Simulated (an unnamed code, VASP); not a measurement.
# AlP in two plane-wave programs, part 2 of 2

Aim: how closely do two programs agree when they are given the same cell, functional and k mesh? The cell is taken from a series of runs on this material, whose earlier steps may have relaxed, scaled, displaced or heated it; both programs get it as it stands.

VASP 6.6.1 and the unnamed code.

So far: The starting structure; VASP: zone-centre phonons, PBE, pair 1.

### Step 3. The unnamed code: zone-centre phonons, PBE, pair 1

Level of this step: the unnamed code beside VASP: Kohn-Sham DFT, plane waves, PBE (unnamed code).

The unnamed code runs on its PAW soft_1 files.

The same cell, functional and mesh now go to the unnamed code, which takes its cutoff from its data sets.

Contents of input.yaml:

```yaml
crystal:
  lattice:
    - [0.0, 2.7916283425, 2.6434353958]
    - [2.7916283425, 0.0, 2.6434353958]
    - [2.7916283425, 2.7916283425, 0.0]
  atoms:
    - { symbol: Al, position: [0.0, 0.0, 0.0] }
    - { symbol: P, position: [0.75, 0.75, 0.75] }
kpoints:
  mp_grid: { grid: [12, 12, 12] }
hamiltonian:
  xc: pbe
  pseudopotentials: { kind: paw, paw: { folder: soft_1 } }
scf:
  occupations: { method: fixed }
output:
  eigenvalues: true
phonons:
  method: dfpt
  dielectric: true
  rigid_motions: translations
```

Launch:

```bash
> dft run input.yaml --threads 4 --pin off --max-ram 10240MiB --backend cpu --events-out ev --progress --plain --runs-dir out
```

Numbers of over 12 decimals in the logs are rounded to 6 here.

Log:

```text
Engine: dft, aarch64-unknown-linux-gnu
Pseudopotentials: kind: paw
Pseudopotential: Al, paw, valence charge 3, recommended cutoff 420 eV (normal), soft_1/Al.paw
Pseudopotential: P, paw, valence charge 5, recommended cutoff 420 eV (normal), soft_1/P.paw
Functional definition: PBE
  parameter kappa = 0.804
  parameter beta = 0.066725
  exchange = pbe_x(kappa = kappa, mu = beta*pi^2/3)
  correlation = pbe_c(beta = beta)
Crystal: 2 atoms, lattice volume = 41.202 Å³
Basis set: ecut = 420 eV, 821 PW (Γ), exchange–correlation on 54×54×54 points (8 copies of the dense FFT grid, shifted against one another)
Bands: 8, of which v1, the nominal top of the filled ones, is band 4 counted from 1 (3 counted from 0)
Symmetry: 8 space group operations
k-points: 868 of 1728 (irreducible under 1 space group operation, time reversal used)
Non-local potential: Al, projectors of the file, l = 0: 2, l = 1: 2, l = 2: 1
Non-local potential: P, projectors of the file, l = 0: 2, l = 1: 2, l = 2: 1
PAW form: soft (Blöchl's): semilocal exchange-correlation on the pseudo side does not see the compensation charge
PAW one-centre angular grid: Al, 110 points (default); XC on 64 Gauss nodes
PAW one-centre angular grid: P, 110 points (default); XC on 64 Gauss nodes
Initial density: superposition of atomic densities (chi_scale 0.1, normalization cell, long waves kept (reshape's long-wave potential 0.00 eV rms))
Initial wavefunctions: pseudopotential atomic-orbital guess
Functional: x = pbe(κ = 0.804, μ = 0.219515), c = pbe(β = 0.066725)
SCF iter   1: F=—  HF=-1294.700334 eV  |F-HF|=—  |Δ(HF+E_count)|=         —  Δρ=4.41e-2  dr2=1.05e0  ethr=3.10e-3  ⟨swp⟩=5.3  Hψ=51215  notcnv=0  defer=1706
preconditioner: auto → none  [insulator: Δε(μ)=1.855 eV  Ē_g=10.149 eV  n_scr=8 (ndim 8)  ℏωp=16.4 eV  f_vac=0.000  ε∞_Penn≈3.6]
SCF iter   2: F=—  HF=-1294.444282 eV  |F-HF|=—  |Δ(HF+E_count)|=   2.56e-1  Δρ=1.87e-2  dr2=1.01e-1  ethr=3.10e-3  ⟨swp⟩=3.4  Hψ=19733  notcnv=0  defer=1699
SCF iter   3: F=—  HF=-1294.430095 eV  |F-HF|=—  |Δ(HF+E_count)|=   1.42e-2  Δρ=6.37e-3  dr2=1.34e-2  ethr=1.27e-3  ⟨swp⟩=1.9  Hψ=8066  notcnv=0  defer=1723
SCF iter   4: F=—  HF=-1294.428846 eV  |F-HF|=—  |Δ(HF+E_count)|=   1.25e-3  Δρ=4.83e-4  dr2=8.44e-5  ethr=1.68e-4  ⟨swp⟩=3.0  Hψ=10778  notcnv=0  defer=1736
SCF iter   5: F=—  HF=-1294.428890 eV  |F-HF|=—  |Δ(HF+E_count)|=   4.40e-5  Δρ=6.83e-5  dr2=1.41e-6  ethr=1.06e-6  ⟨swp⟩=2.1  Hψ=11906  notcnv=0  defer=1721
SCF iter   6: F=—  HF=-1294.428891 eV  |F-HF|=—  |Δ(HF+E_count)|=   1.15e-6  Δρ=1.28e-5  dr2=5.46e-8  ethr=1.76e-8  ⟨swp⟩=2.3  Hψ=10263  notcnv=0  defer=1217
SCF iter   7: F=—  HF=-1294.428891 eV  |F-HF|=—  |Δ(HF+E_count)|=   1.20e-8  Δρ=9.75e-7  dr2=5.71e-10  ethr=6.83e-10  ⟨swp⟩=2.5  Hψ=10205  notcnv=0  defer=1219
SCF iter   8: F=-1294.428891 eV  HF=-1294.428891 eV  |F-HF|=6.82e-13  |Δ(HF+E_count)|=  6.84e-11  Δρ=1.47e-7  dr2=5.61e-12  ethr=1.25e-12  ⟨swp⟩=10.4  Hψ=58613  notcnv=0
SCF 1 converged in 8 iterations: F = -1294.428891 eV  dr2 = 5.61e-12
  greatest PAW one-centre occupation: 0.773 electrons in one spin orbital (limit 2), on the P atom at site 1 (counted from 0), in its partial waves of l = 0
NSCF: frozen V_eff on 3 k-points
DFPT response loops at Γ: preconditioner auto → none (the input reference at scf.mixing.eps_inf says where Resta's filter doesn't serve); β = 0.50; Broyden in place of MSR1
── the response to a field inside a basis, on 12×12×12 k-points: an SCF that follows is theirs, and a resumed run solves both again ──
Bands: 5, of which v1, the nominal top of the filled ones, is band 4 counted from 1 (3 counted from 0)
k-points: 468 of 1728 (irreducible under 2 space group operations, time reversal used)
Initial density: handed on by an earlier stage of this run
Initial wavefunctions: pseudopotential atomic-orbital guess (no wavefunctions were taken with the density)
Eigensolver: Dense (468 Hₖ)
SCF iter   1: F=—  HF=-1294.428467 eV  |F-HF|=—  |Δ(HF+E_count)|=         —  Δρ=2.27e-5  dr2=3.46e-8  ethr=1.00e-1
preconditioner: auto → none  [insulator: Δε(μ)=1.396 eV  Ē_g=7.763 eV  n_scr=8 (ndim 8)  ℏωp=16.4 eV  f_vac=0.000  ε∞_Penn≈5.4]
SCF iter   2: F=-1294.428467 eV  HF=-1294.428467 eV  |F-HF|=1.05e-7  |Δ(HF+E_count)|=   3.06e-7  Δρ=1.15e-5  dr2=9.07e-9  ethr=4.32e-10
SCF 1 converged in 2 iterations: F = -1294.428467 eV  dr2 = 9.07e-9
DFPT response loops at Γ: mixed as the last ones told, above
SCF converged after 8 iterations
Free energy (F): -1294.428891 eV
Harris-Foulkes:  -1294.428891 eV  (|F-HF|=6.82e-13)
Internal energy: -1294.428891 eV  (E = F + TS)
E sigma→0 (E₀):  -1294.428891 eV
Fermi energy:    5.076352 eV
--- Per-component energies (eV) ---
  E_band       = 4.082010
  E_kinetic    = 91.785378
  E_local      = -79.098574  (includes V_loc(G=0)·N_el)
  E_nonlocal   = 42.515509
  E_hartree    = 25.245426
  E_xc         = -110.773304
  E_vxc        = -90.364917  (∫ρ·V_xc dr)
  E_paw        = -1027.706267  (= ΣΔE_a)
  E_vpaw       = -11.246233  (= ΣTr[D̂ρ^β])
  E_aug_tail   = -0.000002  (compensation charges beyond the density's cutoff)
  E_ewald      = -236.397057
  E_smearing   = -0.000000  (= −TS)
  E_closure    = 0.000000  (closes the sum)
  Σ components = -1294.428891   (vs F -1294.428891, Δ=0.00e0)
--- Band table (eV; the first three rows and the last of 868) ---
  k-point 0: bands = ["-6.5089", "4.8414", "4.8414", "5.0764", "8.0976", "9.4317", "9.5006", "9.5006"]
  k-point 1: bands = ["-6.4327", "4.2766", "4.7602", "4.9534", "8.4566", "9.5124", "9.6316", "9.6868"]
  k-point 2: bands = ["-6.2100", "3.0578", "4.5614", "4.8012", "8.4680", "9.8771", "9.8913", "10.5348"]
  k-point 867: bands = ["-4.8592", "-0.5474", "3.9564", "4.3710", "7.6145", "9.4990", "10.0565", "13.1833"]
--- Phonons (Γ-DFPT): 4 representative perturbations + reference, on 868 of 1728 k-points (Σ response iterations 12) ---
  k mesh reduced under 1 symmetry operation, with k and −k counted as one. Each operation leaves every solved perturbation unchanged. A smaller set is not considered because the run solves the response to a homogeneous field
  ASR residual: 3.854e-5 → 0.000e0 eV/Å²; symmetrization residual: 8.833e-7 eV/Å²
  ASR residual per site (eV/Å²): 1.06e-5 3.85e-5
  Γ frequencies (cm⁻¹): 0.00 0.00 0.00 426.21 434.20 434.20
  ε∞ (high-frequency dielectric tensor):
        8.241667     0.000000    -0.000000
        0.000000     8.241667     0.000000
       -0.000000     0.000000     7.968498
  ε⁰ (static dielectric tensor: ions relaxed, cell fixed):
       10.592309    -0.000000    -0.000000
       -0.000000    10.592309     0.000000
       -0.000000     0.000000    10.003922
  ε⁰ − ε∞ (ionic part):
        2.350642    -0.000000     0.000000
       -0.000000     2.350642     0.000000
        0.000000     0.000000     2.035424
  softest optical mode at Γ: 426.21 cm⁻¹; the repairs (sum rule, projections) moved no ω² at Γ by more than (0.63 cm⁻¹)²
  Born effective charges Z* (e; rows j = field, columns β = displacement):
    site 0:
         2.31320   -0.00000    0.00000
        -0.00000    2.31320    0.00000
         0.00000    0.00000    2.11290
    site 1:
        -2.31320    0.00000    0.00000
         0.00000   -2.31320   -0.00000
        -0.00000   -0.00000   -2.11290
  Z* charge neutrality: 2.239e-4 e pre-enforcement
  solved inside a basis spanned on kpoints, on 12×12×12 k-points, its susceptibility summed on 16×16×16: ε∞ is read to err by 2.2e-2, Z* by 7.5e-3 e (field_mesh: kpoints solves on kpoints); Z* is corrected for what the basis lacks
  optical modes at Γ without the LO–TO term, one row a degenerate level:
      ω (cm⁻¹)  modes    IR ((D/Å)²/amu)
        426.21      1             7.1425
        434.20      2            17.1219
  optical modes at Γ + LO–TO along q̂ = [1.0000, 0.0000, 0.0000]:
      ω (cm⁻¹)  modes    IR ((D/Å)²/amu)
        426.21      1             7.1425
        434.20      1             8.5609
        492.24      1             8.5609
  optical modes at Γ + LO–TO along q̂ = [0.0000, 1.0000, 0.0000]:
      ω (cm⁻¹)  modes    IR ((D/Å)²/amu)
        426.21      1             7.1425
        434.20      1             8.5609
        492.24      1             8.5609
  optical modes at Γ + LO–TO along q̂ = [0.0000, 0.0000, 1.0000]:
      ω (cm⁻¹)  modes    IR ((D/Å)²/amu)
        434.20      2            17.1219
        477.55      1             7.1425
```

Run time: 45 s. Hardware: 4 threads of Arm Neoverse V2, shared host; peak memory 1.1 GiB.

### Step 4. Comparison

Known differences besides the potentials themselves: fixed occupations in the unnamed code, narrow Gaussian smearing in VASP; VASP's response is taken on the typed mesh, the unnamed code refines its own for the field response alone; the cutoff is 420 eV in the unnamed code and 500 eV in VASP. Total energies have different zeros and are not compared.

Compared:

```tsv
quantity	unnamed code	VASP	difference
ε∞ xx	8.24	8.28	-0.42 %
ε∞ yy	8.24	8.28	-0.42 %
ε∞ zz	7.97	8.01	-0.46 %
Born charge of Al1 (mean of the diagonal) (e)	2.25	2.25	0.00
Born charge of P2 (mean of the diagonal) (e)	-2.25	-2.25	0.00
optical mode 1 (cm⁻¹)	426.2	425.7	+0.11 %
optical mode 2 to 3 (cm⁻¹)	434.2	433.6	+0.14 %
```

Modes are paired by rising frequency, not by their patterns, so a pair may set unlike modes beside each other; they are those without the splitting of longitudinal modes.

### Step 5. VASP: zone-centre phonons, PBE, pair 2

Second derivatives magnify differences that forces hide, and they need a tight electronic threshold. The cell compared in this pair holds 41.34 Å³, against 41.20 Å³ for the pair before.

Contents of INCAR:

```
SYSTEM = AlP
PREC = Accurate
ENCUT = 500
EDIFF = 1E-08
NELM = 120
ISMEAR = 0
SIGMA = 0.01
LREAL = .FALSE.
ALGO = Normal
GGA = PE
NBANDS = 10
LORBIT = 11
LWAVE = .FALSE.
LCHARG = .FALSE.
ISIF = 2
IBRION = 8
LEPSILON = .TRUE.
LASPH = .TRUE.
GGA_COMPAT = .FALSE.
EFERMI = MIDGAP
KPAR = 2
```

Contents of POSCAR:

```
AlP
1.0
    0.0000000000      2.7817846639      2.6709711812
    2.7817846639      0.0000000000      2.6709711812
    2.7817846639      2.7817846639      0.0000000000
Al P
1 1
Direct
    0.0000000000      0.0000000000      0.0000000000
    0.7500000000      0.7500000000      0.7500000000
```

Contents of KPOINTS:

```
Automatic mesh
0
Gamma
12 12 12
0 0 0
```

The projector-augmented-wave data sets are Al and P (PBE family, release 64).

Launch:

```bash
> mpirun -np 2 vasp_std
```

Log:

```text
[... set-up lines as in an earlier step ...]
 entering main loop
       N       E                     dE             d eps       ncg     rms          rms(c)
DAV:   1     0.116546836357E+02    0.11655E+02   -0.30832E+03  3276   0.589E+02
DAV:   2    -0.990636894693E+01   -0.21561E+02   -0.20536E+02  4390   0.908E+01
DAV:   3    -0.107066002142E+02   -0.80023E+00   -0.79909E+00  4040   0.178E+01
DAV:   4    -0.107131840117E+02   -0.65838E-02   -0.65832E-02  4040   0.195E+00
[...]
DAV:  14    -0.103681444271E+02    0.45429E-07   -0.21817E-08  3806   0.845E-04    0.125E-03
DAV:  15    -0.103681444052E+02    0.21898E-07   -0.41343E-09  1952   0.338E-04    0.350E-04
DAV:  16    -0.103681444000E+02    0.51797E-08   -0.77173E-10  1732   0.159E-04
   1 F= -.10368144E+02 E0= -.10368144E+02  d E =0.000000E+00
 Linear response reoptimize wavefunctions to high precision
DAV:   1    -0.103681444000E+02    0.13245E-10   -0.10531E-10  2092   0.651E-05
 Linear response G [H, r] |phi>, progress :
  Direction:   1
       N       E                     dE             d eps       ncg     rms
[...]
RMM:  12    -0.497329628288E-01    0.98317E-09    0.26320E-09 16208   0.198E-06    0.176E-06
 first order change of Fermi-energy   0.34805E-04
 force on displaced ion       2 direction 1 :  -9.894  -0.000  -0.000
 Born effective charge ion    2 direction 1 :  -2.295   0.000   0.000
 Linear response progress:
  Degree of freedom:   4/  4
       N       E                     dE             d eps       ncg     rms          rms(c)
RMM:   1    -0.494910832114E-01   -0.49491E-01    0.42632E-02 13078   0.146E+00
RMM:   2    -0.485198636257E-01    0.97122E-03   -0.10172E-03  8665   0.212E-01    0.108E-01
RMM:   3    -0.488301816964E-01   -0.31032E-03   -0.11742E-04  8956   0.555E-02    0.588E-02
RMM:   4    -0.493431687306E-01   -0.51299E-03   -0.82914E-05  8992   0.437E-02    0.141E-02
[...]
RMM:  10    -0.493575131003E-01   -0.11905E-06   -0.26928E-09  9986   0.166E-05    0.141E-05
RMM:  11    -0.493575357445E-01   -0.22644E-07   -0.65911E-09  9495   0.802E-06    0.135E-06
RMM:  12    -0.493575354690E-01    0.27545E-09    0.12291E-08  9386   0.222E-06    0.622E-07
 first order change of Fermi-energy   0.62646E-03
 force on displaced ion       2 direction 3 :   0.000   0.000  -9.637
 Born effective charge ion    2 direction 3 :   0.000   0.000  -2.146
 Born effective charges drift removed
 Linear response finished
```

Parts of OUTCAR (step 5):

```text
  Total       -0.0200258     -0.0200258      0.5950788      0.0000000      0.0000000     -0.0000000
  in kB       -0.7761650     -0.7761650     23.0642236      0.0000000      0.0000000     -0.0000000
  external PRESSURE =       7.1706312 kB  Pullay stress =       0.0000000 kB

 POSITION                                       TOTAL-FORCE (eV/Angst)
 -----------------------------------------------------------------------------------
      0.00000      0.00000      0.00000        -0.000000     -0.000000      0.000000
      4.17268      4.17268      4.00646         0.000000      0.000000      0.000000
 -----------------------------------------------------------------------------------
    total drift:                                0.000001      0.000001      0.000002

 MACROSCOPIC STATIC DIELECTRIC TENSOR (including local field effects in DFT)
 ------------------------------------------------------
           8.235757     0.000000     0.000000
           0.000000     8.235757     0.000000
           0.000000     0.000000     8.030443
 ------------------------------------------------------

 MACROSCOPIC STATIC DIELECTRIC TENSOR IONIC CONTRIBUTION
 ------------------------------------------------------
           2.330331    -0.000000     0.000000
          -0.000000     2.330331     0.000000
           0.000000     0.000000     2.089410
 ------------------------------------------------------

[... 1 part as in an earlier step ...]

[... 1 further part left out ...]
```

### Step 6. The unnamed code: zone-centre phonons, PBE, pair 2

The same cell, functional and mesh now go to the unnamed code, which takes its cutoff from its data sets.

The cell is taken from a series of runs on this material, whose earlier steps may have relaxed, scaled, displaced or heated it; both programs get it as it stands.

input.yaml, the sections that differ from step 3:

```yaml
crystal:
  lattice:
    - [0.0, 2.7817846639, 2.6709711812]
    - [2.7817846639, 0.0, 2.6709711812]
    - [2.7817846639, 2.7817846639, 0.0]
  atoms:
    - { symbol: Al, position: [0.0, 0.0, 0.0] }
    - { symbol: P, position: [0.75, 0.75, 0.75] }
# kpoints, hamiltonian, scf, output, phonons: as in step 3
```

Launch:

```bash
> dft run input.yaml --threads 4 --pin off --max-ram 10240MiB --backend cpu --events-out ev --progress --plain --runs-dir out
```

Log:

```text
[...]
Crystal: 2 atoms, lattice volume = 41.338 Å³
Basis set: ecut = 420 eV, 829 PW (Γ), exchange–correlation on 54×54×54 points (8 copies of the dense FFT grid, shifted against one another)
Bands: 8, of which v1, the nominal top of the filled ones, is band 4 counted from 1 (3 counted from 0)
Symmetry: 8 space group operations
k-points: 868 of 1728 (irreducible under 1 space group operation, time reversal used)
[...]
optical modes at Γ + LO–TO along q̂ = [1.0000, 0.0000, 0.0000]:
      ω (cm⁻¹)  modes    IR ((D/Å)²/amu)
[...]
optical modes at Γ + LO–TO along q̂ = [0.0000, 1.0000, 0.0000]:
      ω (cm⁻¹)  modes    IR ((D/Å)²/amu)
[...]
432.57      1             8.4200
        489.99      1             8.4200
  optical modes at Γ + LO–TO along q̂ = [0.0000, 0.0000, 1.0000]:
      ω (cm⁻¹)  modes    IR ((D/Å)²/amu)
        432.57      2            16.8400
        479.17      1             7.3526
[key lines of the parts left out:]
SCF converged after 8 iterations
Free energy (F): -1294.436189 eV
Fermi energy:    5.004864 eV
```

Run time: 45 s. Hardware: 4 threads of Arm Neoverse V2, shared host; peak memory 1.1 GiB.

### Step 7. Side by side

Compared:

```tsv
quantity	unnamed code	VASP	difference
ε∞ xx	8.20	8.24	-0.42 %
ε∞ yy	8.20	8.24	-0.42 %
ε∞ zz	7.99	8.03	-0.45 %
Born charge of Al1 (mean of the diagonal) (e)	2.24	2.25	0.00
Born charge of P2 (mean of the diagonal) (e)	-2.24	-2.25	0.00
optical mode 1 (cm⁻¹)	426.8	426.3	+0.11 %
optical mode 2 to 3 (cm⁻¹)	432.6	432.0	+0.14 %
```

Modes are paired by rising frequency, not by their patterns, so a pair may set unlike modes beside each other; they are those without the splitting of longitudinal modes.

### Step 8. What came out

* r.m.s. difference of the optical zone-centre modes, each program's sorted by frequency (zone-centre phonons, PBE, pair 1): 0.56 cm⁻¹
* r.m.s. difference of the optical zone-centre modes, each program's sorted by frequency (zone-centre phonons, PBE, pair 2): 0.56 cm⁻¹

**Reading.** The r.m.s. difference of the optical zone-centre modes, each program's sorted by frequency is 0.56 cm⁻¹ (zone-centre phonons, PBE, pair 1). How closely two codes agree says nothing of how well the functional describes the real material.

[Lines on the potential files, build, host, timing and source positions are cut from VASP's logs without a mark.]

[Logs are printed without paths, hosts, clocks, repeated set-up lines and the standing remarks that a program may print on its own settings, such as how far it seeks lower states.]

[Hosts, paths, dates, database ids (printed as entryN), source tags and the programs' standing remarks are cut or masked in the printed files.]

[VASP runs that did not converge can be left out without a line of their own.]
